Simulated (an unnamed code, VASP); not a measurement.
**WSe2: VASP beside the unnamed code**

One calculation is typed for both programs; each brings its own data sets. How far apart do they land? The structure shown is the start of the unnamed-code relaxation below; VASP solves that cell, so the two are compared at the walk's first step.

Main program and level: unnamed code; plane waves, with VASP 6.6.1 beside it; PBEsol, LDA and RPBE.

## (1) The starting structure

The cell holds 3 atoms: 2 Se and 1 W. Cell: a = 3.290 Å, b = 3.290 Å, c = 19.346 Å, α = 90.0°, β = 90.0°, γ = 120.0°. It derives from WSe2. Vacuum lies along c.

## (2) the unnamed code: relaxation, PBEsol

The unnamed code runs on its default PAW (the set named soft_2) files.

The two programs are compared at the cell with which this relaxation starts, whose forces are those of its first step.

The input, input.yaml:

```yaml
crystal:
  lattice:
    - [3.29, 0.0, 0.0]
    - [-1.645, 2.849223578, 0.0]
    - [0.0, 0.0, 19.34626]
  atoms:
    - { symbol: Se, position: [0.666666667, 0.333333333, 0.586483382] }
    - { symbol: W, position: [0.333333333, 0.666666667, 0.5] }
    - { symbol: Se, position: [0.666666667, 0.333333333, 0.413516618] }
kpoints:
  mp_grid: { grid: [12, 12, 1] }
scf:
  occupations: { method: fermi_dirac, width: 0.02 }
  n_extra_bands: 8
hamiltonian:
  xc: pbesol
  pseudopotentials: { kind: paw }
output:
  forces: true
  write_potential: true
  volumetric_format: []
relax:
  f_tol: 0.01
  max_steps: 40
  cell: { fix: [c, alpha, beta] }
```

The run is started by

```bash
$ dft run input.yaml --threads 4 --pin off --max-ram 8192MiB --backend cpu --events-out ev --progress --plain --runs-dir out
```

Numbers of over 12 decimals in the logs are rounded to 6 here.

What it wrote:

```text
scf.n_extra_bands = 8 over 23 filled bands (N_el = 46.0): the run solves 31 bands
Engine: dft, x86_64-unknown-linux-gnu
Pseudopotentials: kind: paw
Pseudopotential: Se, paw, valence charge 16, recommended cutoff 420 eV (normal), Se.paw
Pseudopotential: W, paw, valence charge 14, recommended cutoff 420 eV (normal), W.paw
Functional definition: PBEsol
  exchange = pbesol_x
  correlation = pbesol_c
Crystal: 3 atoms, lattice volume = 181.351 Å³
Basis set: ecut = 420 eV, 3629 PW (Γ), exchange–correlation on 48×48×270 points (8 copies of the dense FFT grid, shifted against one another)
Bands: 31, of which v1, the nominal top of the filled ones, is band 23 counted from 1 (22 counted from 0)
Symmetry: 12 space group operations
Space group: P-6m2 (ITA 187), of the structure as read, at distance tolerance 5.7e-5 Å
k-points: 19 of 144 (time reversal used)
Non-local potential: Se, projectors of the file, l = 0: 2, l = 1: 2, l = 2: 3, l = 3: 1
Non-local potential: W, projectors of the file, l = 0: 3, l = 1: 2, l = 2: 2, l = 3: 1
PAW form: soft (Blöchl's): semilocal exchange-correlation on the pseudo side does not see the compensation charge
PAW frozen core: Se, regenerated for the run's functional, and the local potential with it (the file was generated under x = pbe(κ = 0.804, μ = 0.219515), c = pbe(β = 0.066725))
PAW frozen core: W, regenerated for the run's functional, and the local potential with it (the file was generated under x = pbe(κ = 0.804, μ = 0.219515), c = pbe(β = 0.066725))
PAW one-centre angular grid: Se, 590 points (default); XC on 64 Gauss nodes
PAW one-centre angular grid: W, 590 points (default); XC on 64 Gauss nodes
Initial density: superposition of atomic densities (neutral atoms: chi_scale 0, normalization atom), corrected by the library's trained network
Initial wavefunctions: pseudopotential atomic-orbital guess
Functional: x = pbesol(κ = 0.804, μ = 0.123457), c = pbesol(β = 0.046)
SCF iter   1: F=—  HF=-21106.719312 eV  |F-HF|=—  |Δ(HF+E_count)|=         —  Δρ=3.22e-3  dr2=2.34e-2  ethr=1.77e-3  ⟨swp⟩=9.1  Hψ=2952  notcnv=0  defer=1
preconditioner: auto → none  [insulator: Δε(μ)=1.632 eV  Ē_g=10.201 eV  σ=0.020 eV  W_gap=1.00  n_scr=12 (ndim 8)  ℏωp=11.7 eV  f_vac=0.651  D(μ)=0.00/eV (n_scr^D=0)  ε∞_Penn≈2.3]
SCF iter   2: F=—  HF=-21106.732539 eV  |F-HF|=—  |Δ(HF+E_count)|=   1.32e-2  Δρ=3.81e-3  dr2=9.54e-2  ethr=5.09e-5  ⟨swp⟩=4.7  Hψ=1467  notcnv=0  defer=68
SCF iter   3: F=—  HF=-21106.720020 eV  |F-HF|=—  |Δ(HF+E_count)|=   1.25e-2  Δρ=1.29e-3  dr2=3.71e-3  ethr=5.09e-5  ⟨swp⟩=3.0  Hψ=813  notcnv=0  defer=68
SCF iter   4: F=—  HF=-21106.720879 eV  |F-HF|=—  |Δ(HF+E_count)|=   8.59e-4  Δρ=3.49e-4  dr2=8.18e-5  ethr=8.07e-6  ⟨swp⟩=2.0  Hψ=725  notcnv=0  defer=68
SCF iter   5: F=—  HF=-21106.720962 eV  |F-HF|=—  |Δ(HF+E_count)|=   8.34e-5  Δρ=7.30e-5  dr2=5.39e-6  ethr=1.78e-7  ⟨swp⟩=3.2  Hψ=1089  notcnv=0  defer=68
SCF iter   6: F=—  HF=-21106.720971 eV  |F-HF|=—  |Δ(HF+E_count)|=   8.20e-6  Δρ=1.45e-5  dr2=1.78e-7  ethr=1.17e-8  ⟨swp⟩=2.2  Hψ=695  notcnv=0  defer=68
SCF iter   7: F=-21106.720971 eV  HF=-21106.720971 eV  |F-HF|=2.01e-8  |Δ(HF+E_count)|=   1.67e-7  Δρ=1.83e-6  dr2=2.98e-9  ethr=2.17e-10  ⟨swp⟩=11.4  Hψ=3924  notcnv=0
SCF 1 converged in 7 iterations: F = -21106.720971 eV  dr2 = 2.98e-9
  greatest PAW one-centre occupation: 1.000 electrons in one spin orbital (limit 2), on the Se atom at site 2 (counted from 0), in its partial waves of l = 2
relax step   1: F+E_penalty+E_count = -21106.72097088 eV  Δ(F+E_penalty+E_count) = +0.000e0 eV  max|allowed force component| = 1.393e-1 eV/Å  Δτ_max = 0.0000 Å  P = -0.549 GPa  Ω = 181.351 Å³  fix = [c, alpha, beta]  reactions: c -0.412 GPa  (7 SCF iters, dr2 threshold 1.00e-7 eV, accepted)
[...]
relax step   2: F+E_penalty+E_count = -21106.72335631 eV  Δ(F+E_penalty+E_count) = -2.385e-3 eV  max|allowed force component| = 1.033e-1 eV/Å  Δτ_max = 0.0008 Å  P = +0.406 GPa  Ω = 177.664 Å³  energy of the carried Pulay correction = +2.346e-4 eV  fix = [c, alpha, beta]  reactions: c +0.311 GPa  (5 SCF iters, dr2 threshold 3.00e-7 eV, accepted)
[...]
relax step   3: F+E_penalty+E_count = -21106.72541622 eV  Δ(F+E_penalty+E_count) = -2.060e-3 eV  max|allowed force component| = 2.772e-3 eV/Å  Δτ_max = 0.0005 Å  P = -0.010 GPa  Ω = 179.204 Å³  energy of the carried Pulay correction = +1.360e-4 eV  fix = [c, alpha, beta]  reactions: c -0.008 GPa  (5 SCF iters, dr2 threshold 3.00e-7 eV, accepted)
[...]
relax step   4: F+E_penalty+E_count = -21106.72527972 eV  Δ(F+E_penalty+E_count) = +1.365e-4 eV  max|allowed force component| = 2.605e-3 eV/Å  Δτ_max = 0.0000 Å  P = -0.010 GPa  Ω = 179.204 Å³  fix = [c, alpha, beta]  reactions: c -0.008 GPa  stress off target by 1.06e-2 GPa on what of the cell is left free  SCF on the basis re-selected at this cell (its energy is not comparable with the rows above)  (6 SCF iters)
basis re-selected at this cell: Δ(F+E_penalty+E_count) = +1.365e-4 eV, ΔP = +0.000 GPa vs the last step (what re-selecting the basis moved, of the pressure what is left beyond the Pulay correction that the steps carried, after the strain that the cell walked since its last selection, with what the two solves' SCF thresholds leave and, on support functions, any second-order correction that the steps lacked; it is no m [...]
SCF converged after 6 iterations
Free energy (F): -21106.725280 eV
Harris-Foulkes:  -21106.725280 eV  (|F-HF|=1.46e-11)
Internal energy: -21106.725280 eV  (E = F + TS)
E sigma→0 (E₀):  -21106.725280 eV
Fermi energy:    1.679347 eV
--- Per-component energies (eV) ---
  E_band       = -1383.721537
  E_kinetic    = 690.051773
  E_local      = -41213.762954  (includes V_loc(G=0)·N_el)
  E_nonlocal   = -1181.135679
  E_hartree    = 20224.895512
  E_xc         = -472.955852
  E_vxc        = -436.201158  (∫ρ·V_xc dr)
  E_paw        = -12172.258524  (= ΣΔE_a)
  E_vpaw       = 307.536232  (= ΣTr[D̂ρ^β])
  E_aug_tail   = -0.001274  (compensation charges beyond the density's cutoff)
  E_ewald      = 13016.203026
  E_core_change = 2.238693  (= ΣΔE_core)
  E_smearing   = -0.000000  (= −TS)
  E_closure    = 0.000000  (closes the sum)
  Σ components = -21106.725280   (vs F -21106.725280, Δ=0.00e0)
--- Forces (eV/Å), atoms counted from 1 ---
  atom   1  Se     0.00000000    -0.00000000    -0.00260549
  atom   2  W      0.00000000     0.00000000     0.00000000
  atom   3  Se     0.00000000    -0.00000000     0.00260549
  max |Σ_I F_I| component: 2.31e-18 eV/Å
--- Stress (GPa, compression-positive) ---
       -0.010611       0.000000       0.000000
        0.000000      -0.010611       0.000000
        0.000000       0.000000      -0.007868
  P = ⅓ Tr σ = -0.0097 GPa (-0.097 kbar)
--- Band table (eV; the first three rows and the last of 19) ---
  k-point 0: bands = [... 19 lower, -1.4008, -0.3255, -0.3255, 0.4338, 3.9088, 3.9088, 4.0957, 4.0957, ... 4 higher]
  k-point 1: bands = [... 19 lower, -1.3846, -0.5085, -0.2954, 0.4092, 3.6155, 3.6544, 3.9529, 4.0956, ... 4 higher]
  k-point 2: bands = [... 19 lower, -1.0915, -0.9355, -0.4583, 0.2465, 2.9870, 3.4498, 3.6325, 4.5109, ... 4 higher]
  k-point 18: bands = [... 19 lower, -2.9064, -2.5075, -1.5316, 0.8491, 2.5412, 3.6553, 4.4704, 5.9757, ... 4 higher]
--- Relaxed structure (3 steps of the walk, 3 accepted, 1 SCFs on fresh bases) ---
  F+E_penalty+E_count = -21106.72527972 eV   max|allowed force component| = 2.605e-3 eV/Å   (the final SCF, on the basis selected at the relaxed cell)
  cell:  # Å, volume = 179.2039 Å³
    - [3.270468, -2.1684425425999326e-18, 0.0]
    - [-1.635234, 2.832309, 0.0]
    - [0.0, 0.0, 19.34626]
  atoms:
    - { symbol: Se, position: [0.666667, 0.333333, 0.586465] }
    - { symbol: W, position: [0.333333, 0.666667, 0.5] }
    - { symbol: Se, position: [0.666667, 0.333333, 0.413535] }
```

It took 25 s on 4 threads of Intel Xeon at 2.50GHz (Skylake/Cascade Lake), shared host; peak memory 0.55 GiB.

## (3) VASP: single point, PBEsol, start cell

The same cell, functional, mesh and smearing now go to VASP, with its own data sets.

Lines of VASP's logs that name or quote its potential files are left out.

The input, INCAR:

```
SYSTEM = WSe2
PREC = Accurate
ENCUT = 520
EDIFF = 1E-06
NELM = 120
ISMEAR = -1
SIGMA = 0.02
LREAL = .FALSE.
ALGO = Normal
GGA = PS
NBANDS = 15
LASPH = .TRUE.
LORBIT = 11
LWAVE = .FALSE.
LCHARG = .FALSE.
ISIF = 2
GGA_COMPAT = .FALSE.
EFERMI = MIDGAP
KPAR = 2
```

The input, POSCAR:

```
WSe2
1.0
    3.2900000000      0.0000000000      0.0000000000
   -1.6450000000      2.8492240000      0.0000000000
    0.0000000000      0.0000000000     19.3462600000
Se W
2 1
Direct
    0.6666666082      0.3333332163      0.5864833823
    0.6666666082      0.3333332163      0.4135166177
    0.3333332163      0.6666664327      0.5000000000
```

The input, KPOINTS:

```
Automatic mesh
0
Gamma
12 12 1
0 0 0
```

Potentials, in the order of the species: Se and W (PBE family, release 64).

The run is started by

```bash
$ mpirun -np 2 vasp_std
```

What it wrote:

```text
[banner, memory and clock lines left out]
running    2 mpi-ranks, on    1 nodes
 distrk:  each k-point on    1 cores,    2 groups
 distr:  one band on    1 cores,    1 groups

 POSCAR found type information on POSCAR SeW
 POSCAR found :  2 types and       3 ions
|                                                                             |
|               ----> ADVICE to this user running VASP <----                  |
|                                                                             |
|     You enforced a specific xc type in the INCAR file but a different       |
|     [... a line on the potential file left out ...]
|     I HOPE YOU KNOW WHAT YOU ARE DOING!                                     |
|                                                                             |

 LDA part: xc-table for (Slater+PW92), standard interpolation
 POSCAR, INCAR and KPOINTS ok, starting setup
 FFT: planning ... GRIDC
 FFT: planning ... GRID_SOFT
 FFT: planning ... GRID
 WAVECAR not read
 entering main loop
       N       E                     dE             d eps       ncg     rms          rms(c)
DAV:   1     0.121804493288E+03    0.12180E+03   -0.62571E+03   570   0.898E+02
DAV:   2    -0.113876465776E+02   -0.13319E+03   -0.12502E+03   927   0.177E+02
DAV:   3    -0.241273190271E+02   -0.12740E+02   -0.12599E+02   787   0.623E+01
DAV:   4    -0.243536557315E+02   -0.22634E+00   -0.22593E+00   711   0.102E+01
DAV:   5    -0.243578911471E+02   -0.42354E-02   -0.42345E-02   788   0.125E+00    0.226E+01
DAV:   6    -0.235412696776E+02    0.81662E+00   -0.22716E+00   862   0.106E+01    0.888E+00
DAV:   7    -0.233977547553E+02    0.14351E+00   -0.11780E+00   724   0.807E+00    0.527E+00
DAV:   8    -0.232956356293E+02    0.10212E+00   -0.17565E-01   773   0.362E+00    0.416E-01
DAV:   9    -0.232956606084E+02   -0.24979E-04   -0.28702E-02   794   0.110E+00    0.247E-01
DAV:  10    -0.232945771421E+02    0.10835E-02   -0.21339E-03   787   0.323E-01    0.137E-01
DAV:  11    -0.232945651133E+02    0.12029E-04   -0.24275E-04   752   0.105E-01    0.791E-02
DAV:  12    -0.232944711472E+02    0.93966E-04   -0.43232E-04   745   0.111E-01    0.230E-02
DAV:  13    -0.232946395928E+02   -0.16845E-03   -0.97595E-05   626   0.535E-02    0.442E-02
DAV:  14    -0.232948866455E+02   -0.24705E-03   -0.39273E-05   640   0.358E-02    0.939E-03
DAV:  15    -0.232949555552E+02   -0.68910E-04   -0.76926E-06   710   0.187E-02    0.113E-02
DAV:  16    -0.232949840306E+02   -0.28475E-04   -0.61363E-06   647   0.102E-02    0.361E-03
DAV:  17    -0.232949922135E+02   -0.81829E-05   -0.26604E-06   680   0.475E-03    0.169E-03
DAV:  18    -0.232950040690E+02   -0.11856E-04   -0.46258E-07   674   0.311E-03    0.207E-03
DAV:  19    -0.232950193271E+02   -0.15258E-04   -0.82922E-07   613   0.285E-03    0.160E-03
DAV:  20    -0.232950271739E+02   -0.78468E-05   -0.42376E-07   582   0.211E-03    0.754E-04
DAV:  21    -0.232950283893E+02   -0.12154E-05   -0.52051E-08   516   0.127E-03    0.867E-04
DAV:  22    -0.232950290353E+02   -0.64597E-06   -0.38141E-08   502   0.719E-04
   1 F= -.23295029E+02 E0= -.23295029E+02  d E =-.673971E-19
```

From OUTCAR (step 3):

```text
ion  position               nearest neighbor table
   1  0.667  0.333  0.586-   3 2.53   3 2.53   3 2.53
   2  0.667  0.333  0.414-   3 2.53   3 2.53   3 2.53
   3  0.333  0.667  0.500-   1 2.53   2 2.53   1 2.53   2 2.53   1 2.53   2 2.53

  LATTYP: Found a hexagonal cell.
 ALAT       =     3.2900000000
 C/A-ratio  =     5.8803221884

 Subroutine GETGRP returns: Found 12 space group operations
 (whereof 12 operations were pure point group operations)

The static configuration has the point symmetry D_3h.

 Found     19 irreducible k-points:

   k-points           NKPTS =     19   k-points in BZ     NKDIM =     19   number of bands    NBANDS=     15

   dimension x,y,z NGX =    24 NGY =   24 NGZ =  144
   dimension x,y,z NGXF=    48 NGYF=   48 NGZF=  288

   ENCUT  =  520.0 eV  38.22 Ry    6.18 a.u.   6.12  6.12 35.97*2*pi/ulx,y,z

   NELECT =      18.0000    total number of electrons

 k-points in reciprocal lattice and weights: Automatic mesh
   0.00000000  0.00000000  0.00000000       0.007
   0.08333333  0.00000000  0.00000000       0.042
   0.16666667 -0.00000000  0.00000000       0.042
   0.25000000  0.00000000  0.00000000       0.042
   0.33333333 -0.00000000  0.00000000       0.042
   0.41666667  0.00000000  0.00000000       0.042
   0.50000000  0.00000000  0.00000000       0.021
   0.08333333  0.08333333  0.00000000       0.042
   0.16666667  0.08333333  0.00000000       0.083
[...]
0.33333333  0.25000000  0.00000000       0.083
   0.33333333  0.33333333  0.00000000       0.014

 average (electrostatic) potential at core
       1 -59.8200       2 -59.8200       3 -47.1586

 E-fermi :  -0.9846

 k-point     1 :       0.0000    0.0000    0.0000
  band No.  band energies     occupation
    ...
      5      -4.1395      2.00000
      6      -3.9790      2.00000
      7      -2.9924      2.00000
      8      -2.9924      2.00000
      9      -2.1686      2.00000
     10       1.2171      0.00000
     11       1.2171      0.00000
     12       1.4022      0.00000
     13       1.4022      0.00000
     14       2.5716      0.00000
    ...

 k-point     2 :       0.0833    0.0000    0.0000
  band No.  band energies     occupation
    ...
      5      -4.2209      2.00000
      6      -4.0364      2.00000
      7      -3.1708      2.00000
      8      -2.9476      2.00000
      9      -2.1976      2.00000
     10       0.9370      0.00000
     11       0.9628      0.00000
     12       1.2623      0.00000
     13       1.3984      0.00000
     14       2.9100      0.00000
    ...

 k-point     3 :       0.1667   -0.0000    0.0000
  band No.  band energies     occupation
    ...
      5      -4.7536      2.00000
      6      -3.7505      2.00000
      7      -3.5880      2.00000
      8      -3.0872      2.00000
      9      -2.3697      2.00000
     10       0.3342      0.00000
     11       0.7553      0.00000
     12       0.9459      0.00000
     13       1.8031      0.00000
     14       3.3704      0.00000
    ...

  Total       -0.8104366     -0.8104369     -0.5516337      0.0000000      0.0000000      0.0000000
  in kB       -7.1599524     -7.1599545     -4.8735101      0.0000000      0.0000000      0.0000000
  external PRESSURE =      -6.3978057 kB  Pullay stress =       0.0000000 kB

  energy-cutoff  :      520.00
  volume of cell :      181.35
      direct lattice vectors                 reciprocal lattice vectors
     3.290000000  0.000000000  0.000000000     0.303951368  0.175486378  0.000000000
    -1.645000000  2.849224000  0.000000000     0.000000000  0.350972756  0.000000000
     0.000000000  0.000000000 19.346260000     0.000000000  0.000000000  0.051689577

 POSITION                                       TOTAL-FORCE (eV/Angst)
 -----------------------------------------------------------------------------------
      1.64500      0.94974     11.34626         0.000000     -0.000000     -0.162166
      1.64500      0.94974      8.00000         0.000000     -0.000000      0.162166
     -0.00000      1.89948      9.67313        -0.000000      0.000000      0.000000
 -----------------------------------------------------------------------------------
    total drift:                                0.000000      0.000251      0.000000

  FREE ENERGIE OF THE ION-ELECTRON SYSTEM (eV)
  ---------------------------------------------------
  free  energy   TOTEN  =       -23.2950290353 eV

  energy  without entropy=      -23.2950290353  energy(sigma->0) =      -23.29502904

 total charge
# of ion       s       p       d       tot
------------------------------------------
    1        1.475   2.344   0.069   3.888
    2        1.475   2.344   0.069   3.888
    3        0.533   0.622   4.208   5.363
--------------------------------------------------
tot          3.483   5.311   4.345  13.139

[... 3 further parts left out ...]
```

This run has no spin polarisation, so a moment on W, if there is one, isn't seen. The data set W keeps the semicore shell frozen, which is cheaper and a little less accurate.

## (4) Differences

Known differences besides the potentials themselves: the data sets hold 46 valence electrons in the unnamed code (on its default PAW (the set named soft_2) files) and 18 in VASP; the cutoff is 420 eV in the unnamed code and 520 eV in VASP; the unnamed code makes its cores anew for this functional, VASP keeps those of its PBE data sets. Total energies have different zeros and are not compared.

Forces (eV/Å; atoms numbered as in POSCAR):

```csv
atom,"unnamed code x, y, z","VASP x, y, z"
Se1,"0.000, 0.000, -0.139","0.000, 0.000, -0.162"
Se2,"0.000, 0.000, 0.139","0.000, 0.000, 0.162"
W3,"0.000, 0.000, 0.000","0.000, 0.000, 0.000"
```

The forces differ by 11 meV/Å r.m.s., which is 14.1 % of the r.m.s. force of 0.076 eV/Å (both taken over all components). Where the cell holds vacuum, a pressure given here is an average over it and none of the material.

## (5) the unnamed code: relaxation, LDA

The two programs are compared at the cell with which this relaxation starts, whose forces are those of its first step.

The structure compared here is the start of the unnamed-code relaxation; VASP solves that cell, so the two are compared at the walk's first step.

Changes to input.yaml since step 2:

```diff
@@ -15,3 +15,3 @@
 hamiltonian:
-  xc: pbesol
+  xc: lda
   pseudopotentials: { kind: paw }
```

The run is started by

```bash
$ dft run input.yaml --threads 4 --pin off --max-ram 8192MiB --backend cpu --events-out ev --progress --plain --runs-dir out
```

What it wrote:

```text
[...]
Crystal: 3 atoms, lattice volume = 181.351 Å³
Basis set: ecut = 420 eV, 3629 PW (Γ)
Bands: 31, of which v1, the nominal top of the filled ones, is band 23 counted from 1 (22 counted from 0)
Symmetry: 12 space group operations
[...]
k-points: 19 of 144 (time reversal used)
[...]
--- Relaxed structure (5 steps of the walk, 5 accepted, 1 SCFs on fresh bases) ---
[...]
cell:  # Å, volume = 176.6743 Å³
    - [3.247303, -4.740274597266551e-18, 0.0]
    - [-1.623652, 2.812247, 0.0]
    - [0.0, 0.0, 19.34626]
  atoms:
    - { symbol: Se, position: [0.666667, 0.333333, 0.586058] }
    - { symbol: W, position: [0.333333, 0.666667, 0.5] }
    - { symbol: Se, position: [0.666667, 0.333333, 0.413942] }
[key lines of the parts left out:]
SCF converged after 7 iterations
Free energy (F): -20898.063762 eV
Fermi energy:    1.556223 eV
P = ⅓ Tr σ = -0.0017 GPa (-0.017 kbar)
```

Wall time 33 s (4 threads of Intel Xeon at 2.50GHz (Skylake/Cascade Lake), shared host); peak memory 0.52 GiB.

[end of part 1 of 2]

[Lines on the potential files, build, host, timing and source positions are cut from VASP's logs without a mark.]

[Logs are printed without paths, hosts, clocks, repeated set-up lines and the standing remarks that a program may print on its own settings, such as how far it seeks lower states.]

[Hosts, paths, dates, database ids (printed as entryN), source tags and the programs' standing remarks are cut or masked in the printed files.]

[VASP runs that did not converge can be left out without a line of their own.]
